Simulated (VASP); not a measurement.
# Ti2CS (P6_3/mmc) in VASP: further runs, part 2 of 2

VASP 6.6.1.

## Step 3: Relaxation of cell and atoms, PBEsol

This run uses another cell than the first one, of 12.51 Å³/atom.

File INCAR:

```
  PREC = Accurate
  ENCUT = 600
  EDIFF = 1E-7
  ISMEAR = 0
  SIGMA = 0.1
  LREAL = False
  LASPH = True
  NELM = 80
  ALGO = Normal
  ISIF = 3
  LWAVE = False
  LCHARG = False
  GGA = PS
  IBRION = 2
  NSW = 70
  EDIFFG = -0.005
```

File KPOINTS:

```
Automatic mesh
0
Gamma
  12 12 4
```

File POSCAR:

```
Ti2CS
1.0
    3.2030837210      0.0000000000      0.0000000000
   -1.6015418605      2.7739518728      0.0000000000
    0.0000000000      0.0000000000     11.2603303273
Ti C S
4 2 2
Direct
    0.3333333333      0.6666666667      0.0991163576
    0.6666666667      0.3333333333      0.5991163576
    0.3333333333      0.6666666667      0.4008836424
    0.6666666667      0.3333333333      0.9008836424
    0.0000000000      0.0000000000      0.0000000000
    0.0000000000      0.0000000000      0.5000000000
    0.6666666667      0.3333333333      0.2500000000
    0.3333333333      0.6666666667      0.7500000000
```

Potentials or basis: VASP PAW PBE potentials, release 64 (Ti_sv, C, S).

Command:

```sh
$ cat potpaw_PBE.64/Ti_sv/POTCAR potpaw_PBE.64/C/POTCAR potpaw_PBE.64/S/POTCAR > POTCAR
$ mpirun -np 1 vasp_std > vasp.out
```

OUTCAR:

```text
PREC = Accurate
   ENCUT = 600
   EDIFF = 1E-7
   ISMEAR = 0
   LREAL = False
   LASPH = True
   NELM = 80
   ISIF = 3
   GGA = PS
   IBRION = 2
   NSW = 70
   EDIFFG = -0.005

 ion  position               nearest neighbor table
   1  0.333  0.667  0.099-   5 2.16   5 2.16   5 2.16   7 2.51   7 2.51   7 2.51   4 2.90   4 2.90
                             4 2.90
   2  0.667  0.333  0.599-   6 2.16   6 2.16   6 2.16   8 2.51   8 2.51   8 2.51   3 2.90   3 2.90
                             3 2.90
   3  0.333  0.667  0.401-   6 2.16   6 2.16   6 2.16   7 2.51   7 2.51   7 2.51   2 2.90   2 2.90
                             2 2.90
   4  0.667  0.333  0.901-   5 2.16   5 2.16   5 2.16   8 2.51   8 2.51   8 2.51   1 2.90   1 2.90
                             1 2.90
   5  0.000  0.000  0.000-   1 2.16   4 2.16   1 2.16   4 2.16   4 2.16   1 2.16
   6  0.000  0.000  0.500-   2 2.16   3 2.16   3 2.16   2 2.16   2 2.16   3 2.16
   7  0.667  0.333  0.250-   1 2.51   3 2.51   1 2.51   3 2.51   1 2.51   3 2.51
   8  0.333  0.667  0.750-   2 2.51   4 2.51   2 2.51   4 2.51   2 2.51   4 2.51

  LATTYP: Found a hexagonal cell.
 ALAT       =     3.2030837210
 C/A-ratio  =     3.5154655039

  Lattice vectors:

 A1 = (   3.2030837210,   0.0000000000,   0.0000000000)
 A2 = (  -1.6015418605,   2.7739518728,   0.0000000000)
 A3 = (   0.0000000000,   0.0000000000,  11.2603303273)

Analysis of symmetry for initial positions (statically):
=====================================================================
 Subroutine PRICEL returns:
 Original cell was already a primitive cell.

 Routine SETGRP: Setting up the symmetry group for a
[... 172 lines left out ...]
   NGX = 13   NGY = 13   NGZ = 45

--------------------------------------- Ionic step        1  -------------------------------------------

 number of electron      68.0000000 magnetization

 Free energy of the ion-electron system (eV)
  ---------------------------------------------------
  ext. energy  EPLUGINS =         0.00000000
  ---------------------------------------------------
  free energy    TOTEN  =       -72.40533419 eV

  energy without entropy =      -72.39370125  energy(sigma->0) =      -72.39951772

 E-fermi :   9.7962     XC(G=0): -12.2742

 val. band max:        9.7845224964   @ k =   0.0833   0.0833   0.2500
 cond. band min:       9.8116052871   @ k =   0.2500   0.2500   0.2500
 fundamental gap:      0.0270827907
 Fermi energy:         9.7962486606

 k-point     1 :       0.0000    0.0000    0.0000
  band No.  band energies     occupation
      1     -47.1563      2.00000
      2     -47.1525      2.00000
      3     -47.0876      2.00000
      4     -47.0837      2.00000
      5     -23.7751      2.00000
      6     -23.7144      2.00000
[... 1358 lines left out ...]
--------------------------------------- Ionic step        9  -------------------------------------------

 number of electron      67.9999990 magnetization

 Free energy of the ion-electron system (eV)
  ---------------------------------------------------
  ext. energy  EPLUGINS =         0.00000000
  ---------------------------------------------------
  free energy    TOTEN  =       -72.46798305 eV

  energy without entropy =      -72.45674672  energy(sigma->0) =      -72.46236488

 E-fermi :  10.2222     XC(G=0): -12.4443

 val. band max:       10.2114426775   @ k =   0.3333   0.2500   0.0000
 cond. band min:      10.2335989638   @ k =   0.2500   0.2500   0.2500
 fundamental gap:      0.0221562863
 Fermi energy:        10.2222053941

 k-point     1 :       0.0000    0.0000    0.0000
  band No.  band energies     occupation
      1     -46.6598      2.00000
      2     -46.6551      2.00000
      3     -46.5843      2.00000
      4     -46.5795      2.00000
      5     -23.3131      2.00000
      6     -23.2404      2.00000
[... 1058 lines left out ...]
  FREE ENERGIE OF THE ION-ELECTRON SYSTEM (eV)
  ---------------------------------------------------
  free  energy   TOTEN  =       -72.4679830515 eV

  energy  without entropy=      -72.4567467153  energy(sigma->0) =      -72.46236488

 reached required accuracy - stopping structural energy minimisation
```

CONTCAR:

```text
Ti2CS
   1.00000000000000
     3.1665903984996562    0.0000000000000000    0.0000000000000000
    -1.5832951992498281    2.7423477284473781   -0.0000000000000000
     0.0000000000000000   -0.0000000000000000   11.1466691111051208
  Ti              C               S
     4     2     2
Direct
     0.3333333332999970    0.6666666667000030    0.0997096763441511
     0.6666666667000030    0.3333333332999970    0.5997096763441511
     0.3333333332999970    0.6666666667000030    0.4002903236558489
     0.6666666667000030    0.3333333332999970    0.9002903236558489
     0.0000000000000000    0.0000000000000000    0.0000000000000000
     0.0000000000000000    0.0000000000000000    0.5000000000000000
     0.6666666667000030    0.3333333332999970    0.2500000000000000
     0.3333333332999970    0.6666666667000030    0.7500000000000000

  0.00000000E+00  0.00000000E+00  0.00000000E+00
  0.00000000E+00  0.00000000E+00  0.00000000E+00
  0.00000000E+00  0.00000000E+00  0.00000000E+00
  0.00000000E+00  0.00000000E+00  0.00000000E+00
  0.00000000E+00  0.00000000E+00  0.00000000E+00
  0.00000000E+00  0.00000000E+00  0.00000000E+00
  0.00000000E+00  0.00000000E+00  0.00000000E+00
  0.00000000E+00  0.00000000E+00  0.00000000E+00
```

Wall time 35 min (1 thread of Intel Xeon Platinum 8259CL at 2.50GHz (Skylake/Cascade Lake), shared host); peak memory 0.43 GiB.

What came out:

* Free energy: -72.4680 eV
* Relaxed volume: 12.10 Å³/atom
* Relaxed cell: a = 3.167 Å, b = 3.167 Å, c = 11.147 Å, α = 90.00°, β = 90.00°, γ = 120.00°
* Space group after relaxing (to 0.1 Å): P6_3/mmc (No. 194)
* Energy gained by relaxing: 7.8 meV/atom
* Ionic steps: 9
* Pressure after relaxing: 0.0 GPa
* Largest force after relaxing: 0.003 eV/Å
* Band gap on the k mesh: zero (bands 34 and 35 overlap by 0.87 eV)

Forces in eV/Å, atoms in the order of the input:
```
Ti   0.000  0.000  0.003
Ti   0.000  0.000  0.003
Ti   0.000  0.000 -0.003
Ti   0.000  0.000 -0.003
C    0.000  0.000  0.000
C    0.000  0.000  0.000
S    0.000  0.000  0.000
S    0.000  0.000  0.000
```

The path:
| step | energy change (eV) | largest force (eV/Å) | pressure (GPa) | volume (Å³) |
| --- | --- | --- | --- | --- |
| 1 | 0.0000 | 0.0121 | -6.00 | 100.05 |
| 2 | 0.0261 | 0.4246 | 8.05 | 93.42 |
| 3 | -0.0600 | 0.1787 | -0.07 | 96.96 |
| 4 | -0.0600 | 0.1828 | 0.07 | 96.90 |
| 5 | -0.0626 | 0.0199 | 0.09 | 96.73 |
| 6 | -0.0626 | 0.0020 | 0.11 | 96.75 |
| 7 | -0.0626 | 0.0061 | 0.09 | 96.75 |
| 8 | -0.0626 | 0.0003 | -0.10 | 96.84 |
| 9 | -0.0626 | 0.0033 | 0.00 | 96.80 |

Final structure:
```yaml
crystal:
  lattice:
    - [3.16659, 0.00000, 0.00000]
    - [-1.58330, 2.74235, 0.00000]
    - [0.00000, 0.00000, 11.14667]
  atoms:
    - { symbol: Ti, position: [0.33333, 0.66667, 0.09971] }
    - { symbol: Ti, position: [0.66667, 0.33333, 0.59971] }
    - { symbol: Ti, position: [0.33333, 0.66667, 0.40029] }
    - { symbol: Ti, position: [0.66667, 0.33333, 0.90029] }
    - { symbol: C, position: [0.00000, 0.00000, 0.00000] }
    - { symbol: C, position: [0.00000, 0.00000, 0.50000] }
    - { symbol: S, position: [0.66667, 0.33333, 0.25000] }
    - { symbol: S, position: [0.33333, 0.66667, 0.75000] }
```

Caveat: the PAW data sets were made with another functional, which shifts forces and pressure a little.

The gap in the log of VASP goes by the Fermi energy; the results here count the filled bands.